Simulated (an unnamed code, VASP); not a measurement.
# SnO2 (Cassiterite): VASP beside the unnamed code, part 2 of 2

One calculation is typed for both programs; each brings its own data sets and cutoff. How far apart do they land?

VASP 6.6.1 and the unnamed code.

So far. Step 2 (VASP: single point, PBEsol): The run ends at a pressure of 5.34 GPa, with forces up to 0.23 eV/Å. Step 3 (unnamed code: single point, PBEsol): The run ends at a pressure of 4.69 GPa, with forces up to 0.21 eV/Å.

### Step 5. The unnamed code: zone-centre phonons, PBEsol with D3(BJ)

Level of this step: the unnamed code beside VASP: Kohn-Sham DFT, plane waves, PBEsol with D3(BJ) (unnamed code).

Second derivatives magnify differences that forces hide, and they need a tight electronic threshold. The cell compared in this pair holds 72.31 Å³, against 71.53 Å³ for the pair before.

input.yaml reads:

```yaml
crystal:
  lattice:
    - [4.7476056037, 0.0, 0.0]
    - [0.0, 4.7476056037, 0.0]
    - [0.0, 0.0, 3.2079194554]
  atoms:
    - { symbol: Sn, position: [0.5, 0.5, 0.5] }
    - { symbol: Sn, position: [0.0, 0.0, 0.0] }
    - { symbol: O, position: [0.8060363113, 0.1939636887, 0.5] }
    - { symbol: O, position: [0.6939636887, 0.6939636887, 0.0] }
    - { symbol: O, position: [0.1939636887, 0.8060363113, 0.5] }
    - { symbol: O, position: [0.3060363113, 0.3060363113, 0.0] }
hamiltonian:
  xc: pbesol
  pseudopotentials: { kind: paw }
  dispersion: d3bj
kpoints:
  mp_grid: { grid: [6, 6, 6] }
scf:
  occupations: { method: gaussian, width: 0.03 }
phonons:
  method: dfpt
  qpoints: [[0, 0, 0]]
```

Launch:

```
dft run input.yaml --threads 4 --pin off --max-ram 9216MiB --backend cpu --events-out ev --progress --plain --runs-dir out
```

Numbers of over 12 decimals in the logs are rounded to 6 here.

The program printed:

```text
zone centre: on kpoints.mp_grid the ground state, and the responses unless they are solved on pairs of k-points, stand on 80 of the mesh's 216 k-points, reduced under 2 symmetry operations, with k and −k counted as one. Each operation leaves every solved displacement unchanged or reverses it
[...]
Crystal: 6 atoms, lattice volume = 72.306 Å³
[...]
non-analytic LO–TO correction: not included (Born effective charges unavailable; polar crystals: no LO–TO splitting at Γ)
--- Phonons (arbitrary-q DFPT): 1 explicit q-point ---
  q = [0, 0, 0] (of the zone-centre solve; hermiticity 2.09e-7, symmetrization 7.60e-14): -0.00 -0.00 0.00 96.07 143.63 218.40 218.40 276.65 276.65 344.32 453.48 460.44 460.44 552.76 589.37 589.37 619.00 745.94
  sum rule: each row above includes the acoustic sum rule's correction from the zone centre's row sums; it moved no ω² by more than (1.12 cm⁻¹)²
[key lines of the parts left out:]
SCF converged after 9 iterations
Free energy (F): -14144.210237 eV
Fermi energy:    9.752140 eV
```

Wall time 19 s (4 threads of Arm Neoverse V2, shared host); peak memory 0.92 GiB; 72 s of CPU time.

### Step 6. VASP: zone-centre phonons, PBEsol with D3(BJ)

The same cell, functional, mesh and smearing now go to VASP, with its own data sets and cutoff.

INCAR reads:

```
SYSTEM = SnO2
PREC = Accurate
ENCUT = 520
EDIFF = 1E-08
NELM = 100
ISMEAR = 0
SIGMA = 0.03
LREAL = .FALSE.
ALGO = Normal
GGA = PS
IVDW = 12
NBANDS = 32
LORBIT = 11
LWAVE = .FALSE.
LCHARG = .FALSE.
KPAR = 8
IBRION = 6
NFREE = 2
POTIM = 0.015
NSW = 1
ISIF = 2
```

POSCAR reads:

```
SnO2
1.0
    4.7476056037      0.0000000000      0.0000000000
    0.0000000000      4.7476056037      0.0000000000
    0.0000000000      0.0000000000      3.2079194554
Sn O
2 4
Direct
    0.5000000000      0.5000000000      0.5000000000
    0.0000000000      0.0000000000      0.0000000000
    0.8060363113      0.1939636887      0.5000000000
    0.6939636887      0.6939636887      0.0000000000
    0.1939636887      0.8060363113      0.5000000000
    0.3060363113      0.3060363113      0.0000000000
```

KPOINTS reads:

```
Automatic mesh
0
Gamma
6 6 6
0 0 0
```

Potentials, in the order of the species: Sn_d and O (PBE family, release 64).

Launch:

```
mpirun -np 8 vasp_std
```

The program printed:

```text
[banner, memory and clock lines left out]
running    8 mpi-ranks, on    1 nodes
[...]
[... a notice as in an earlier step ...]

 [... a notice as in an earlier step ...]

 LDA part: xc-table for (Slater+PW92), standard interpolation
 POSCAR, INCAR and KPOINTS ok, starting setup
[...]
entering main loop
       N       E                     dE             d eps       ncg     rms          rms(c)
DAV:   1     0.625277134149E+03    0.62528E+03   -0.26270E+04  2832   0.252E+03
DAV:   2     0.497845904624E+02   -0.57549E+03   -0.55155E+03  2864   0.671E+02
DAV:   3    -0.406678699990E+02   -0.90452E+02   -0.89236E+02  3016   0.219E+02
DAV:   4    -0.450093937695E+02   -0.43415E+01   -0.43270E+01  3112   0.533E+01
[...]
DAV:  14    -0.396560550360E+02   -0.17017E-06   -0.95197E-07  3728   0.896E-03    0.118E-03
DAV:  15    -0.396560550830E+02   -0.47018E-07   -0.26374E-08  2704   0.144E-03    0.388E-04
DAV:  16    -0.396560550911E+02   -0.80918E-08   -0.56969E-09  2000   0.623E-04
   1 F= -.40802977E+02 E0= -.40802977E+02  d E =-.732074E-11
[... from here on, the cycles between the ionic steps are left out ...]
   2 F= -.40800289E+02 E0= -.40800289E+02  d E =-.361089E-29
   3 F= -.40800289E+02 E0= -.40800289E+02  d E =-.361534E-29
   4 F= -.40800756E+02 E0= -.40800756E+02  d E =-.631222E-11
   5 F= -.40800756E+02 E0= -.40800756E+02  d E =-.631585E-11
   6 F= -.40801493E+02 E0= -.40801493E+02  d E =-.348033E-13
   7 F= -.40801454E+02 E0= -.40801454E+02  d E =-.340042E-25
   8 F= -.40801521E+02 E0= -.40801521E+02  d E =-.109677E-10
   9 F= -.40801521E+02 E0= -.40801521E+02  d E =-.109844E-10
 Finite differences progress:
  Degree of freedom:   4/  4
  Displacement:        2/  2
  Total:               8/  8
```

OUTCAR, selected parts (step 6):

```text
 Edisp (eV)   -1.14692

  FREE ENERGIE OF THE ION-ELECTRON SYSTEM (eV)
  ---------------------------------------------------
  free  energy   TOTEN  =       -40.8015209386 eV

  energy  without entropy=      -40.8015209386  energy(sigma->0) =      -40.80152094

[... 1 part as in an earlier step ...]

[... 1 further part left out ...]
[key lines of the parts left out:]
E-fermi :   6.0246
```

### Step 7. Comparison

What differs besides the data sets and the points named for the pairs above, as far as they apply: the unnamed code takes the dispersion share of the force constants at frozen C6 weights, VASP differentiates the full forces; VASP uses finite displacements, the unnamed code perturbation theory. Total energies have different zeros and are not compared.

Compared:

```csv
quantity,unnamed code,VASP,difference
mode 4 (cm⁻¹),96.1,90.5,+6.15 %
mode 5 (cm⁻¹),143.6,144.4,-0.53 %
mode 6 to 7 (cm⁻¹),218.4,217.4,+0.45 %
mode 8 to 9 (cm⁻¹),276.6,278.0,-0.49 %
mode 10 (cm⁻¹),344.3,343.9,+0.14 %
mode 11 (cm⁻¹),453.5,458.4,-1.07 %
mode 12 to 13 (cm⁻¹),460.4,463.1,-0.57 %
mode 14 (cm⁻¹),552.8,557.4,-0.84 %
mode 15 to 16 (cm⁻¹),589.4,595.7,-1.07 %
mode 17 (cm⁻¹),619.0,623.1,-0.66 %
mode 18 (cm⁻¹),745.9,749.2,-0.43 %
```

### Step 8. Results

- r.m.s. force difference (single point, PBEsol): 7.8 meV/Å
- difference in pressure (single point, PBEsol): -0.65 GPa
- difference in mode 4 (zone-centre phonons, PBEsol with D3(BJ)): 6.1 %

What this shows: The difference in mode 4 is 6.1 % (zone-centre phonons, PBEsol with D3(BJ)), beyond the 3 % picked in this series as the mark of a large difference. How closely two codes agree says nothing of how well the functional describes the real material.

[Lines on the potential files, build, host, timing and source positions are cut from VASP's logs without a mark.]

[Logs are printed without paths, hosts, clocks, repeated set-up lines and the standing remarks that a program may print on its own settings, such as how far it seeks lower states.]

[Hosts, paths, dates, database ids (printed as entryN), source tags and the programs' standing remarks are cut or masked in the printed files.]
